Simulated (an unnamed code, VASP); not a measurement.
## GeSe2: VASP beside the unnamed code

Aim: how closely do two programs agree when they are given the same cell, functional and k mesh? Of the first pair: The structure shown is the start of the unnamed-code relaxation below; VASP solves that cell, so the two are compared at the walk's first step.

Program: the unnamed code. Level of theory: plane waves, with VASP 6.6.1 beside it; LDA. Results are calculated unless marked as measured.

## 1. The starting structure

The cell holds 3 atoms: 2 Se and 1 Ge. Its edges and angles: a = 3.639 Å, b = 3.639 Å, c = 29.636 Å, α = 90.0°, β = 90.0°, γ = 120.0°. Vacuum lies along c. The height across the vacuum is the one that the program set for its solve, not the one typed.

## 2. The unnamed code: relaxation, LDA

The unnamed code runs on its default PAW (the set named soft_2) files.

The two programs are compared at the cell with which this relaxation starts, whose forces are those of its first step.

input.yaml

```yaml
crystal:
  lattice:
    - [3.63905251, 0.0, 0.0]
    - [-1.81952625, 3.15151191, 0.0]
    - [0.0, 0.0, 19.055728]
  atoms:
    - { symbol: Se, position: [0.33333333, 0.66666667, 0.42343883] }
    - { symbol: Se, position: [0.66666667, 0.33333333, 0.57656117] }
    - { symbol: Ge, position: [0.0, 0.0, 0.5] }
  periodic: [true, true, false]
kpoints:
  mp_grid: { grid: [7, 7, 1] }
scf:
  occupations: { method: fermi_dirac, width: 0.05 }
hamiltonian:
  xc: lda
output:
  forces: true
  stress: true
relax:
  f_tol: 0.02
  max_steps: 50
  cell: {}
```

Launch:

```
$ dft run input.yaml --threads 2 --pin off --max-ram 5120MiB --backend cpu --events-out ev --progress --plain --runs-dir out
```

Numbers of over 12 decimals in the logs are rounded to 6 here.

Output:

```text
Warning: crystal.periodic: the lattice vector that does not repeat stood 0.000° off the slab's normal, 19.056 Å along it as the deck builds it. The run solves the slab on a vector along the normal, 29.636 Å long, with every atom where it was (on the deck's vector they left 16.14 Å outside them, and the widest stretch free of ions among them is 1.46 Å). A fractional position that the run reports is one of the run's ce [...]
crystal.periodic: the lattice vector that does not repeat stood 0.000° off the slab's normal, 19.056 Å along it as the deck builds it. The run solves the slab on a vector along the normal, 29.636 Å long, with every atom where it was (on the deck's vector they left 16.14 Å outside them, and the widest stretch free of ions among them is 1.46 Å). A fractional position that the run reports is one of the run's cell, which [...]
Engine: dft, aarch64-unknown-linux-gnu
Pseudopotentials: kind: paw
Pseudopotential: Se, paw, valence charge 16, recommended cutoff 420 eV (normal), Se.paw
Pseudopotential: Ge, paw, valence charge 14, recommended cutoff 420 eV (normal), Ge.paw
Functional definition: SPW92
  exchange = slater_x
  correlation = pw_c
Crystal: 3 atoms, lattice volume = 339.878 Å³
Basis set: ecut = 420 eV, 6543 PW (Γ)
Bands: 28, of which v1, the nominal top of the filled ones, is band 23 counted from 1 (22 counted from 0)
Symmetry: 12 space group operations
Space group: P-3m1 (ITA 164), of the structure as read, at distance tolerance 7.0e-5 Å
k-points: 8 of 49
Non-local potential: Se, projectors of the file, l = 0: 2, l = 1: 2, l = 2: 3, l = 3: 1
Non-local potential: Ge, projectors of the file, l = 0: 2, l = 1: 2, l = 2: 3, l = 3: 1
PAW form: soft (Blöchl's): semilocal exchange-correlation on the pseudo side does not see the compensation charge
PAW frozen core: Se, regenerated for the run's functional, and the local potential with it (the file was generated under x = pbe(κ = 0.804, μ = 0.219515), c = pbe(β = 0.066725))
PAW frozen core: Ge, regenerated for the run's functional, and the local potential with it (the file was generated under x = pbe(κ = 0.804, μ = 0.219515), c = pbe(β = 0.066725))
PAW one-centre angular grid: Se, 590 points (default); XC on 64 Gauss nodes
PAW one-centre angular grid: Ge, 590 points (default); XC on 64 Gauss nodes
Initial density: superposition of atomic densities (neutral atoms: chi_scale 0, normalization atom), corrected by the library's trained network
Initial wavefunctions: pseudopotential atomic-orbital guess
Functional: x = slater, c = lda
SCF iter   1: F=—  HF=-14982.444991 eV  |F-HF|=—  |Δ(HF+E_count)|=         —  Δρ=2.01e-3  dr2=9.35e-3  ethr=1.77e-3  ⟨swp⟩=12.8  Hψ=1354  notcnv=0
[...]
SCF iter   6: F=-14982.487107 eV  HF=-14982.487107 eV  |F-HF|=2.25e-7  |Δ(HF+E_count)|=   9.06e-7  Δρ=5.54e-6  dr2=4.77e-8  ethr=6.52e-10  ⟨swp⟩=7.1  Hψ=1036  notcnv=0
SCF 2 converged in 6 iterations: F = -14982.487107 eV  dr2 = 4.77e-8
relax step   2: F+E_penalty+E_count = -14982.48710711 eV  Δ(F+E_penalty+E_count) = -4.494e-2 eV  max|allowed force component| = 5.080e-1 eV/Å  Δτ_max = 0.1091 Å  P = -0.604 N/m  Ω = 317.135 Å³  energy of the carried Pulay correction = +9.777e-4 eV  fix = [c, alpha, beta]  reactions: c -0.000 N/m  (6 SCF iters, dr2 threshold 3.00e-7 eV, accepted)
[...]
relax step   3: F+E_penalty+E_count = -14982.51148873 eV  Δ(F+E_penalty+E_count) = -2.438e-2 eV  max|allowed force component| = 8.263e-2 eV/Å  Δτ_max = 0.0492 Å  P = -0.508 N/m  Ω = 320.734 Å³  energy of the carried Pulay correction = +8.185e-4 eV  fix = [c, alpha, beta]  reactions: c -0.000 N/m  (5 SCF iters, dr2 threshold 3.00e-7 eV, accepted)
[...]
relax step   4: F+E_penalty+E_count = -14982.51318723 eV  Δ(F+E_penalty+E_count) = -1.699e-3 eV  max|allowed force component| = 8.320e-5 eV/Å  Δτ_max = 0.0046 Å  P = -0.064 N/m  Ω = 318.701 Å³  energy of the carried Pulay correction = +9.082e-4 eV  fix = [c, alpha, beta]  reactions: c -0.000 N/m  (5 SCF iters, dr2 threshold 3.00e-7 eV, accepted)
[...]
relax step   5: F+E_penalty+E_count = -14982.51323411 eV  Δ(F+E_penalty+E_count) = -4.687e-5 eV  max|allowed force component| = 6.193e-4 eV/Å  Δτ_max = 0.0007 Å  P = +0.000 N/m  Ω = 318.285 Å³  energy of the carried Pulay correction = +9.266e-4 eV  fix = [c, alpha, beta]  reactions: c +0.000 N/m  (4 SCF iters, dr2 threshold 6.14e-9 eV, accepted)
[...]
relax step   6: F+E_penalty+E_count = -14982.51232074 eV  Δ(F+E_penalty+E_count) = +9.134e-4 eV  max|allowed force component| = 8.092e-4 eV/Å  Δτ_max = 0.0000 Å  P = -0.001 N/m  Ω = 318.285 Å³  fix = [c, alpha, beta]  reactions: c -0.000 N/m  stress off target by 5.81e-4 N/m on what of the cell is left free  SCF on the basis re-selected at this cell (its energy is not comparable with the rows above)  (6 SCF iters)
basis re-selected at this cell: Δ(F+E_penalty+E_count) = +9.134e-4 eV, ΔP = -0.001 N/m vs the last step (what re-selecting the basis moved, of the pressure what is left beyond the Pulay correction that the steps carried, after the strain that the cell walked since its last selection, with what the two solves' SCF thresholds leave and, on support functions, any second-order correction that the steps lacked; it is no measure of the basis error at this ecutwfc). The dense FFT grid was sized anew with the basis: this SCF ran on 24×24×200 points, the steps before it on 25×25×200, so part of this shift can come from that change (see relax.cell in the input reference). [rest of the remark cut]
SCF converged after 6 iterations
Free energy (F): -14982.512321 eV
Harris-Foulkes:  -14982.512321 eV  (|F-HF|=1.27e-11)
Internal energy: -14982.495663 eV  (E = F + TS)
E sigma→0 (E₀):  -14982.503992 eV
Entropy (-TS):   -0.016658 eV (-5.553 meV/atom)
Fermi energy:    -5.694022 eV
--- Per-component energies (eV) ---
  E_band       = -1553.366553
  E_kinetic    = 351.004453
  E_local      = -111331.619963  (includes V_loc(G=0)·N_el)
  E_nonlocal   = -755.518896
  E_hartree    = 55168.357691
  E_xc         = -282.530159
  E_vxc        = -262.335740  (∫ρ·V_xc dr)
  E_paw        = -5596.206853  (= ΣΔE_a)
  E_vpaw       = 108.389197  (= ΣTr[D̂ρ^β])
  E_aug_tail   = -0.000958  (compensation charges beyond the density's cutoff)
  E_ewald      = 47457.675972
  E_core_change = 6.343051  (= ΣΔE_core)
  E_smearing   = -0.016658  (= −TS)
  E_closure    = 0.000000  (closes the sum)
  Σ components = -14982.512321   (vs F -14982.512321, Δ=0.00e0)
--- Forces (eV/Å), atoms counted from 1 ---
  atom   1  Se     0.00000000     0.00000000    -0.00080916
  atom   2  Se     0.00000000    -0.00000000     0.00080916
  atom   3  Ge     0.00000000     0.00000000     0.00000000
  max |Σ_I F_I| component: 2.31e-18 eV/Å
--- 2D stress c σ (N/m, compression-positive) ---
       -0.000581       0.000000       0.000000
        0.000000      -0.000581       0.000000
        0.000000       0.000000      -0.000000
  P = ½ c Tr σ = -0.0006 N/m
--- Relaxed structure (5 steps of the walk, 5 accepted, 1 SCFs on fresh bases) ---
  F+E_penalty+E_count = -14982.51232074 eV   max|allowed force component| = 8.092e-4 eV/Å   (the final SCF, on the basis selected at the relaxed cell)
  cell:  # Å, volume = 318.2853 Å³
    - [3.521561, -2.7935492276940366e-9, 0]
    - [-1.760781, 3.049762, 0]
    - [0, 0, 29.635715]
  atoms:
    - { symbol: Se, position: [0.333333, 0.666667, 0.270380] }
    - { symbol: Se, position: [0.666667, 0.333333, 0.372619] }
    - { symbol: Ge, position: [0, 0, 0.321499] }
```

The job ended after 10 s (2 threads of Arm Neoverse V2, shared host; peak memory 0.51 GiB).

## 3. VASP: single point, LDA, start cell, pair 1

The same cell, functional (in two slightly different forms), mesh and smearing now go to VASP, with its own data sets.

Lines of VASP's logs that name or quote its potential files are left out.

INCAR

```
SYSTEM = GeSe2
PREC = Accurate
ENCUT = 410
EDIFF = 1E-06
NELM = 120
ISMEAR = -1
SIGMA = 0.05
LREAL = .FALSE.
ALGO = Normal
GGA = CA
NBANDS = 19
LORBIT = 11
LWAVE = .FALSE.
LCHARG = .FALSE.
ISIF = 2
LDIPOL = .TRUE.
IDIPOL = 3
DIPOL = 0.5 0.5 0.321
LVHAR = .TRUE.
LASPH = .TRUE.
GGA_COMPAT = .FALSE.
NELMDL = -8
```

POSCAR

```
GeSe2
1.0
    3.6390530000      0.0000000000      0.0000000000
   -1.8195260000      3.1515120000      0.0000000000
    0.0000000000      0.0000000000     29.6357150000
Se Ge
2 1
Direct
    0.3333332417      0.6666666667      0.2722706370
    0.6666664835      0.3333333333      0.3707281231
    0.0000000000      0.0000000000      0.3214993801
```

KPOINTS

```
Automatic mesh
0
Gamma
7 7 1
0 0 0
```

PAW data sets: Se and Ge_d (LDA family, release 64).

Launch:

```
$ mpirun -np 1 vasp_std
```

Output:

```text
[banner, memory and clock lines left out]
running    1 mpi-ranks, on    1 nodes
 distrk:  each k-point on    1 cores,    1 groups
 distr:  one band on    1 cores,    1 groups

 POSCAR found type information on POSCAR SeGe
 POSCAR found :  2 types and       3 ions
 LDA part: xc-table for (Slater(with rela. corr.)+CA(PZ))
 , standard interpolation
 POSCAR, INCAR and KPOINTS ok, starting setup
 FFT: planning ... GRIDC
 FFT: planning ... GRID_SOFT
 FFT: planning ... GRID
 WAVECAR not read
 entering main loop
       N       E                     dE             d eps       ncg     rms          rms(c)
DAV:   1     0.171976270031E+03    0.17198E+03   -0.10001E+04   352   0.104E+03
DAV:   2     0.913610623760E+01   -0.16284E+03   -0.15852E+03   412   0.221E+02
DAV:   3    -0.133016494585E+02   -0.22438E+02   -0.22356E+02   426   0.102E+02
DAV:   4    -0.138959547105E+02   -0.59431E+00   -0.59371E+00   434   0.225E+01
DAV:   5    -0.139191181018E+02   -0.23163E-01   -0.23163E-01   436   0.359E+00
DAV:   6    -0.139193444016E+02   -0.22630E-03   -0.22630E-03   463   0.319E-01
DAV:   7    -0.139193566584E+02   -0.12257E-04   -0.12257E-04   447   0.632E-02
DAV:   8    -0.139193568788E+02   -0.22046E-06   -0.21979E-06   412   0.831E-03    0.502E+00
DAV:   9    -0.137534912276E+02    0.16587E+00   -0.29588E-01   444   0.620E+00    0.311E+00
DAV:  10    -0.137205002674E+02    0.32991E-01   -0.13117E-01   384   0.183E+00    0.320E-01
DAV:  11    -0.137187308402E+02    0.17694E-02   -0.11928E-02   384   0.116E+00    0.187E-01
DAV:  12    -0.137186928684E+02    0.37972E-04   -0.87775E-04   407   0.193E-01    0.574E-02
DAV:  13    -0.137187739097E+02   -0.81041E-04   -0.12217E-04   417   0.826E-02    0.247E-02
DAV:  14    -0.137188647706E+02   -0.90861E-04   -0.34085E-05   352   0.376E-02    0.910E-03
DAV:  15    -0.137189041072E+02   -0.39337E-04   -0.61214E-06   356   0.123E-02    0.756E-03
DAV:  16    -0.137190277713E+02   -0.12366E-03   -0.26965E-05   289   0.174E-02    0.671E-03
DAV:  17    -0.137190533377E+02   -0.25566E-04   -0.13697E-06   348   0.498E-03    0.433E-03
DAV:  18    -0.137190899338E+02   -0.36596E-04   -0.29370E-06   263   0.840E-03    0.224E-03
DAV:  19    -0.137190924826E+02   -0.25489E-05   -0.86973E-08   330   0.275E-03    0.935E-04
DAV:  20    -0.137191040683E+02   -0.11586E-04   -0.41819E-07   285   0.305E-03    0.735E-04
DAV:  21    -0.137191052073E+02   -0.11390E-05   -0.30969E-08   319   0.967E-04    0.472E-04
DAV:  22    -0.137191067539E+02   -0.15466E-05   -0.32550E-08   305   0.136E-03    0.193E-04
DAV:  23    -0.137191074880E+02   -0.73408E-06   -0.72850E-09   271   0.696E-04
   1 F= -.13719107E+02 E0= -.13711694E+02  d E =-.148263E-01
```

(Part 1 of 2 ends here.)

[Lines on the potential files, build, host, timing and source positions are cut from VASP's logs without a mark.]

[Logs are printed without paths, hosts, clocks, repeated set-up lines and the standing remarks that a program may print on its own settings, such as how far it seeks lower states.]

[Hosts, paths, dates, database ids (printed as entryN), source tags and the programs' standing remarks are cut or masked in the printed files.]

[VASP runs that did not converge can be left out without a line of their own.]
